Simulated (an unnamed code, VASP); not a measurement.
# Si54C54N (start site: N_i (void)) in two plane-wave programs

Aim: how closely do two programs agree when they are given the same cell, functional and k mesh? The cell is taken from a series of runs on this material, whose earlier steps may have relaxed, scaled, displaced or heated it; both programs get it as it stands.

Calculated with the unnamed code; plane waves, with VASP 6.6.1 beside it; r2SCAN.

## (1) The starting structure

The cell holds 109 atoms: 54 Si, 54 C and 1 N. Cell: a = 9.236 Å, b = 9.236 Å, c = 15.108 Å, α = 90.0°, β = 90.0°, γ = 120.0°. It derives from SiC (SiC (P6_3mc)). Nearest the centre at fractional (0.111, 0.222, 0.437): N109 at 1.55 Å, Si11 at 2.02 Å, C62 at 2.02 Å, Si5 at 2.04 Å, C80 at 2.05 Å, Si29 at 2.08 Å, Si8 at 2.37 Å, C95 at 2.39 Å.

## (2) the unnamed code: single point, r2SCAN

The unnamed code runs on its PAW soft_1 files.

With cell and atoms fixed, the geometry can't cause a difference; cores, projectors, grids and the points listed under the comparison can.

File input.yaml:

```yaml
crystal:
  checkpoint: "../qp1.relax.run"
  host: checkpoint
basis:
  ecutwfc: 500
  xc_grid: 2
hamiltonian:
  xc: r2scan
  pseudopotentials: { kind: paw, paw: { folder: soft_1 } }
kpoints:
  mp_grid: { grid: [2, 2, 2], shift: [0.5, 0.5, 0.5] }
scf:
  occupations: { method: fermi_dirac, width: 0.01 }
  max_iter: 60
output:
  forces: true
  eigenvalues: true
  charged_corrections: { defect_position: [0.111111, 0.222222, 0.437048] }
checkpoint:
  read: "../qp1.relax.run"
  write: "../qp1.point_neutral.run"
  compress: false
  write_wavefunctions: false
  write_every: 100000
magnetization:
  spin_polarized: true
  initial_magnetization: 1
  spin_locking: { lock_magnetization: hard }
```

On the command line:

```console
$ dft run input.yaml --threads 4 --pin off --max-ram 15073MiB --backend cpu --events-out ev --progress --plain --runs-dir out
```

Numbers of over 12 decimals in the logs are rounded to 6 here.

The log of the run:

```text
Warning: This run holds its total moment fixed (magnetization.spin_locking.lock_magnetization: hard) and mixes its density by anderson or broyden (scf.mixing.algorithm, typed or taken by auto). Slabs with a fixed moment have converged under broyden above another state at the same moment, at the default mixing steps and at smaller ones, and under scf.lower_state_search: standard, light or off a state that such a mixer [...]
checkpoint.read: neither the saved density nor the saved orbitals are used: the state is of another total charge, and does not settle where this run's electrons and spins go. The run starts from its atoms. Which states do: the manual's quickstart, A charge series.
crystal.checkpoint: the structure is that of <dir>, a `relax` run, at its step 19: its result, under r2scan at a charge of 1 e; 109 atoms read, 0 with a starting moment; this deck's charge is 0 e; no density is read with it (checkpoint.read); crystal.structure_sha256 for this input is
Engine: dft, aarch64-unknown-linux-gnu
Pseudopotentials: kind: paw
Pseudopotential: Si, paw, valence charge 4, recommended cutoff 500 eV (meta_gga), soft_1/Si.paw
Pseudopotential: C, paw, valence charge 4, recommended cutoff 500 eV (meta_gga), soft_1/C.paw
Pseudopotential: N, paw, valence charge 5, recommended cutoff 500 eV (meta_gga), soft_1/N.paw
Functional definition: r2SCAN
  parameter k0 = 0.174
  parameter k1 = 0.065
  parameter a1 = 4.9479
  exchange = r2scan_x(k0 = k0, k1 = k1, a1 = a1)
  correlation = r2scan_c
Crystal: 109 atoms, lattice volume = 1116.095 Å³
Basis set: ecut = 500 eV, 28399 PW (Γ), exchange–correlation on 144×144×240 points (8 copies of the dense FFT grid, shifted against one another)
Bands: 328, of which v1, the nominal top of the filled ones, is band 219 counted from 1 (218 counted from 0)
Symmetry: 1 space group operations
Space group: P1 (ITA 1), of the structure as read, at distance tolerance 1.0e-4 Å
Magnetic group: BNS 1.1 (UNI 1), of the structure as read, at distance tolerance 1.0e-4 Å
k-points: 4 of 8 (time reversal used)
Non-local potential: Si, projectors of the file, l = 0: 2, l = 1: 2, l = 2: 1
Non-local potential: C, projectors of the file, l = 0: 2, l = 1: 2, l = 2: 1
Non-local potential: N, projectors of the file, l = 0: 2, l = 1: 2, l = 2: 1
PAW form: soft (Blöchl's): semilocal exchange-correlation on the pseudo side does not see the compensation charge
PAW frozen core: Si, regenerated for the run's functional (the file was generated under x = pbe(κ = 0.804, μ = 0.219515), c = pbe(β = 0.066725))
PAW frozen core: C, regenerated for the run's functional (the file was generated under x = pbe(κ = 0.804, μ = 0.219515), c = pbe(β = 0.066725))
PAW frozen core: N, regenerated for the run's functional (the file was generated under x = pbe(κ = 0.804, μ = 0.219515), c = pbe(β = 0.066725))
PAW one-centre angular grid: Si, 302 points (default); XC on 160 Gauss nodes
PAW one-centre angular grid: C, 302 points (default); XC on 219 of its mesh's 2255 points in the sphere
PAW one-centre angular grid: N, 302 points (default); XC on 160 Gauss nodes
Initial density: superposition of atomic densities (chi_scale 0.1, normalization cell, long waves kept (reshape's long-wave potential 0.40 eV rms))
Starting moments: Σ|m| = 1 μB on 109 of 109 sites
Initial wavefunctions: pseudopotential atomic-orbital guess
Functional: x = r2scan, c = r2scan; τ floored in thin density (d = 2e-4 eV/Å³)
SCF iter   1: F=—  HF=-48587.094860 eV  |F-HF|=—  |Δ(HF+E_count)|=         —  Δρ=7.32e-2 (↑7.30e-2 ↓7.32e-2)  dr2=2.94e2  dr2_τ=7.74e0  dr2_m=1.95e-1  M=1.000 μB ∫|m|=1.004 μB  β_m=1.20  ethr=3.10e-3  ⟨swp⟩=6.0  Hψ=12045  notcnv=0  defer=612
preconditioner: auto → Resta (q_TF=auto, 2.334 Å⁻¹)  ε∞=3.9  [insulator: Δε(μ)=0.220 eV  Ē_g=13.663 eV  σ=0.010 eV  W_gap=1.00  n_scr=244 (ndim 8)  ℏωp=23.2 eV  f_vac=0.000  D(μ)=0.00/eV (n_scr^D=0)  ε∞_Penn≈3.9]
spin=Collinear: Resta preconditioning applied to the charge; magnetization (m = ρ↑ − ρ↓) channel mixes plain (no charge-response kernel on spin).
SCF iter   2: F=—  HF=-48529.329432 eV  |F-HF|=—  |Δ(HF+E_count)|=    5.78e1  Δρ=4.27e-2 (↑4.27e-2 ↓4.27e-2)  dr2=9.78e1  dr2_τ=3.99e-1  dr2_m=7.69e-3  M=1.000 μB ∫|m|=1.116 μB  β_m=1.20  ethr=3.10e-3  ⟨swp⟩=3.0  Hψ=4878  notcnv=0  defer=823  κ⁻¹=1.0e0(r=1)
[...]
k-point 2 ↑: bands = [... 215 lower, 9.1850, 9.3562, 10.4095, 10.7648, 12.0966, 12.2476, 12.6426, 12.7230, ... 105 higher]
  k-point 3 ↓: bands = [... 215 lower, 9.1940, 9.3655, 10.5487, 12.0703, 12.1996, 12.5288, 12.6850, 12.7714, ... 105 higher]
```

The job ended after 8.4 min (4 threads of Arm Neoverse V1, shared host; peak memory 9.1 GiB).

## (3) VASP: single point, r2SCAN

The same cell, functional, mesh and smearing now go to VASP, with its own data sets.

Lines of VASP's logs that name or quote its potential files are left out.

File INCAR:

```
SYSTEM = Si54C54N
PREC = Accurate
ENCUT = 580
EDIFF = 1E-06
NELM = 200
ISMEAR = -1
SIGMA = 0.01
LREAL = Auto
ALGO = Normal
METAGGA = R2SCAN
LASPH = .TRUE.
NBANDS = 294
ISPIN = 2
MAGMOM = 0 0.01 0 0 0.01 0 0 0 -0 -0 0 0 -0 0 0 -0 0 0 0 0 -0 0 0 0 0 0 -0 0 0 0 0 0 -0 0 -0 0 0 -0 -0 0 0 0 0 -0 0 0 0 0 -0 -0 -0 0 0 -0 0 0.21 0 0.01 0.01 -0 -0 -0 0 -0 -0 -0 -0 -0 0 -0 -0 -0 -0 0 0 -0 -0 0 0 0.01 -0 -0 -0 0 -0 -0 0 -0 0 -0 -0 0.02 0 0.01 -0 0 0 0 0 -0 0 0 -0 0.03 0 0.01 -0 0 0.04
LORBIT = 11
LWAVE = .FALSE.
LCHARG = .FALSE.
ISIF = 2
ISYM = 0
NUPDOWN = 1
GGA_COMPAT = .FALSE.
LMIXTAU = .TRUE.
```

File POSCAR:

```
Si54C54N
1.0
    9.2359949282      0.0000000000      0.0000000000
   -4.6179974641      7.9986062370      0.0000000000
    0.0000000000      0.0000000000     15.1078644027
Si C N
54 54 1
Direct
    0.1122006175      0.2238327280      0.8338951955
    0.2466423841      0.1225079632      0.3366472079
    0.2297167559      0.1167914453      0.6717069034
    0.1077558856      0.2223860577      0.1668614860
    0.0164742321      0.0151621667      0.5154865204
[... 2 atom lines left out ...]
    0.2203292392      0.4433916987      0.3327672820
    0.2238511255      0.4469205455      0.6670563079
[... 1 atom line left out ...]
    0.0010867877      0.3352167060      0.4996842122
[... 2 atom lines left out ...]
    0.2218270392      0.7794930814      0.3325205471
[... 2 atom lines left out ...]
    0.0019642658      0.6724035245      0.4994616317
[... 2 atom lines left out ...]
    0.5544275940      0.1138082213      0.3325964103
[... 2 atom lines left out ...]
    0.3385328779      0.0041997325      0.5023591261
[... 2 atom lines left out ...]
    0.5578934441      0.4465325321      0.3322273534
[... 2 atom lines left out ...]
    0.3396869422      0.3403183041      0.5025920266
[... 2 atom lines left out ...]
    0.5500226460      0.7775997220      0.3324488317
[... 2 atom lines left out ...]
    0.3339878146      0.6692003622      0.4999693601
[... 2 atom lines left out ...]
    0.8638583007      0.1150495644      0.3253790354
    0.8902508757      0.1144817113      0.6687470261
[... 1 atom line left out ...]
    0.6681529658      0.0029677514      0.5008574242
[... 2 atom lines left out ...]
    0.8887169399      0.4453633521      0.3318633980
[... 2 atom lines left out ...]
    0.6698970831      0.3377095861      0.5004558820
[... 2 atom lines left out ...]
    0.8741879703      0.7554861804      0.3209809813
[... 2 atom lines left out ...]
    0.6712067548      0.6732020792      0.5007309069
[... 2 atom lines left out ...]
    0.9398322443      0.9707814302      0.3492385253
    0.1135423904      0.2249127333      0.7092596545
    0.2150891736      0.1083176073      0.2125108348
    0.2371083797      0.1214175614      0.5490929453
[... 2 atom lines left out ...]
    0.9965261632      0.3302335482      0.3734804242
[... 1 atom line left out ...]
    0.2201574058      0.4441105686      0.2083698352
    0.2237070639      0.4470541020      0.5415661441
[... 2 atom lines left out ...]
    0.9986587539      0.6697026479      0.3730383328
[... 2 atom lines left out ...]
    0.2240610510      0.7811135617      0.5415086105
[... 2 atom lines left out ...]
    0.3385554456      0.0010528743      0.3762369370
[... 2 atom lines left out ...]
    0.5603896006      0.1158574795      0.5428010226
[... 2 atom lines left out ...]
    0.3405084353      0.3412804481      0.3761744966
[... 2 atom lines left out ...]
    0.5618871487      0.4511666858      0.5425721445
[... 2 atom lines left out ...]
    0.3291332217      0.6655991326      0.3745567093
[... 2 atom lines left out ...]
    0.5569895725      0.7807160780      0.5414080332
[... 2 atom lines left out ...]
    0.6551750424      0.9989269971      0.3753968414
[... 1 atom line left out ...]
    0.8819978707      0.1114144512      0.2030417029
    0.8906244263      0.1146355395      0.5433778495
[... 2 atom lines left out ...]
    0.6675726811      0.3361806570      0.3745034834
[... 2 atom lines left out ...]
    0.8924350406      0.4492567877      0.5410180746
[... 2 atom lines left out ...]
    0.6630527313      0.6681968601      0.3747076021
[... 2 atom lines left out ...]
    0.8944289602      0.7859939824      0.5424038199
[... 1 atom line left out ...]
    0.0668645631      0.0452406107      0.4049327133
```

File KPOINTS:

```
Points of the shifted mesh
8
Reciprocal
 0.2500000000  0.2500000000  0.2500000000 1
 0.2500000000  0.2500000000  0.7500000000 1
 0.2500000000  0.7500000000  0.2500000000 1
 0.2500000000  0.7500000000  0.7500000000 1
 0.7500000000  0.2500000000  0.2500000000 1
 0.7500000000  0.2500000000  0.7500000000 1
 0.7500000000  0.7500000000  0.2500000000 1
 0.7500000000  0.7500000000  0.7500000000 1
```

The projector-augmented-wave data sets are Si, C and N (PBE family, release 64).

On the command line:

```console
$ export OMP_NUM_THREADS=3
$ mpirun -np 1 vasp_std
```

The log of the run:

```text
[banner, memory and clock lines left out]
running    1 mpi-ranks, on    1 nodes
[...]
Offloading initialized ...    1 GPUs detected
[...]
|                                                                             |
|               ----> ADVICE to this user running VASP <----                  |
|                                                                             |
|     You enforced a specific xc type in the INCAR file but a different       |
|     [... a line on the potential file left out ...]
|     I HOPE YOU KNOW WHAT YOU ARE DOING!                                     |
|                                                                             |

 LDA part: xc-table for (None), standard interpolation
 POSCAR, INCAR and KPOINTS ok, starting setup
[...]
entering main loop
       N       E                     dE             d eps       ncg     rms          rms(c)
DAV:   1     0.126305642076E+04    0.12631E+04   -0.22107E+05  9408   0.152E+03
DAV:   2    -0.104116276976E+04   -0.23042E+04   -0.21727E+04 11456   0.259E+02
DAV:   3    -0.120967364062E+04   -0.16851E+03   -0.16652E+03 11408   0.651E+01
DAV:   4    -0.121362195360E+04   -0.39483E+01   -0.39291E+01 11360   0.107E+01
[...]
DAV:  15    -0.104849325721E+04   -0.87874E-05   -0.39500E-05 10984   0.107E-02    0.171E-02
DAV:  16    -0.104849325559E+04    0.16216E-05   -0.41556E-06  9704   0.437E-03    0.948E-03
DAV:  17    -0.104849325480E+04    0.78418E-06   -0.23306E-06  6680   0.354E-03
   1 F= -.10484933E+04 E0= -.10484933E+04  d E =-.392999E-12  mag=     0.9972
```

Hardware: 1 × NVIDIA H100 80GB HBM3 (shared with other runs) with 1 MPI rank × 3 threads of AMD EPYC 7R13 (Zen 3), shared host.

OUTCAR, selected parts (step 3):

```text
  energy  without entropy=    -1048.4932548041  energy(sigma->0) =    -1048.49325480

 magnetization (x)
# of ion       s       p       d       tot
------------------------------------------
    1       -0.000  -0.000   0.000  -0.000
    2        0.007   0.008   0.000   0.015
    3        0.000   0.000   0.000   0.000
    4        0.000   0.000   0.000   0.000
    5        0.011   0.017   0.000   0.027
    6        0.000   0.000   0.000   0.000
[...]
107       -0.000  -0.001   0.000  -0.001
  108       -0.000   0.000   0.000   0.000
  109        0.001   0.050   0.000   0.051
--------------------------------------------------
tot          0.067   0.482   0.000   0.549
```

The run ends at a pressure of 2.00 GPa, with forces up to 3.5 eV/Å.

## (4) Comparison

Known differences besides the potentials themselves: VASP starts from the moments at which the unnamed code ended; VASP keeps PBE cores, the unnamed code makes them for the functional; the cutoff is 500 eV in the unnamed code and 580 eV in VASP (PREC = Accurate, projectors in real space); site moments are counted in spheres of each program's own size. Total energies have different zeros and are not compared.

Compared:

```csv
quantity,unnamed code,VASP,difference
"total moment, fixed by the input (μB)",1.00,1.00,0.00
moment on C56 (μB),0.21,0.37,-0.15
moment on N109 (μB),0.04,0.05,-0.01
```

Forces on 7 of the 109 atoms, those with the largest forces and the largest differences (eV/Å; atoms numbered as in POSCAR):

```csv
atom,"unnamed code x, y, z","VASP x, y, z"
Si2,"-1.618, 0.027, 1.037","-1.607, 0.033, 1.061"
Si5,"0.485, -0.159, -1.647","0.493, -0.156, -1.652"
Si38,"1.255, -0.852, 0.027","1.263, -0.864, 0.027"
Si50,"-1.039, 1.086, 1.000","-1.046, 1.102, 0.999"
C56,"-1.532, -0.758, -1.456","-1.664, -0.850, -1.581"
C104,"0.100, -0.961, -0.363","0.107, -0.966, -0.365"
N109,"2.400, 1.049, 2.085","2.513, 1.123, 2.191"
```

The forces differ by 15 meV/Å r.m.s., which is 4.3 % of the r.m.s. force of 0.352 eV/Å (both taken over all components). The total moments and the pattern agree; the site moments differ because the programs count them in spheres of different size.

## (5) Outcome

| Item | Value |
| --- | --- |
| r.m.s. force difference (single point, r2SCAN) | 4.3 % of the r.m.s. force |

**Reading.** The r.m.s. force difference is 4.3 % of the r.m.s. force (single point, r2SCAN), beyond the 3 % picked in this series as the mark of a large difference. What causes the difference of the single point, r2SCAN pair stays open here. How closely two codes agree says nothing of how well the functional describes the real material.

[Lines on the potential files, build, host, timing and source positions are cut from VASP's logs without a mark.]

[Logs are printed without paths, hosts, clocks, repeated set-up lines and the standing remarks that a program may print on its own settings, such as how far it seeks lower states.]

[Hosts, paths, dates, database ids (printed as entryN), source tags and the programs' standing remarks are cut or masked in the printed files.]

[VASP runs that did not converge can be left out without a line of their own.]
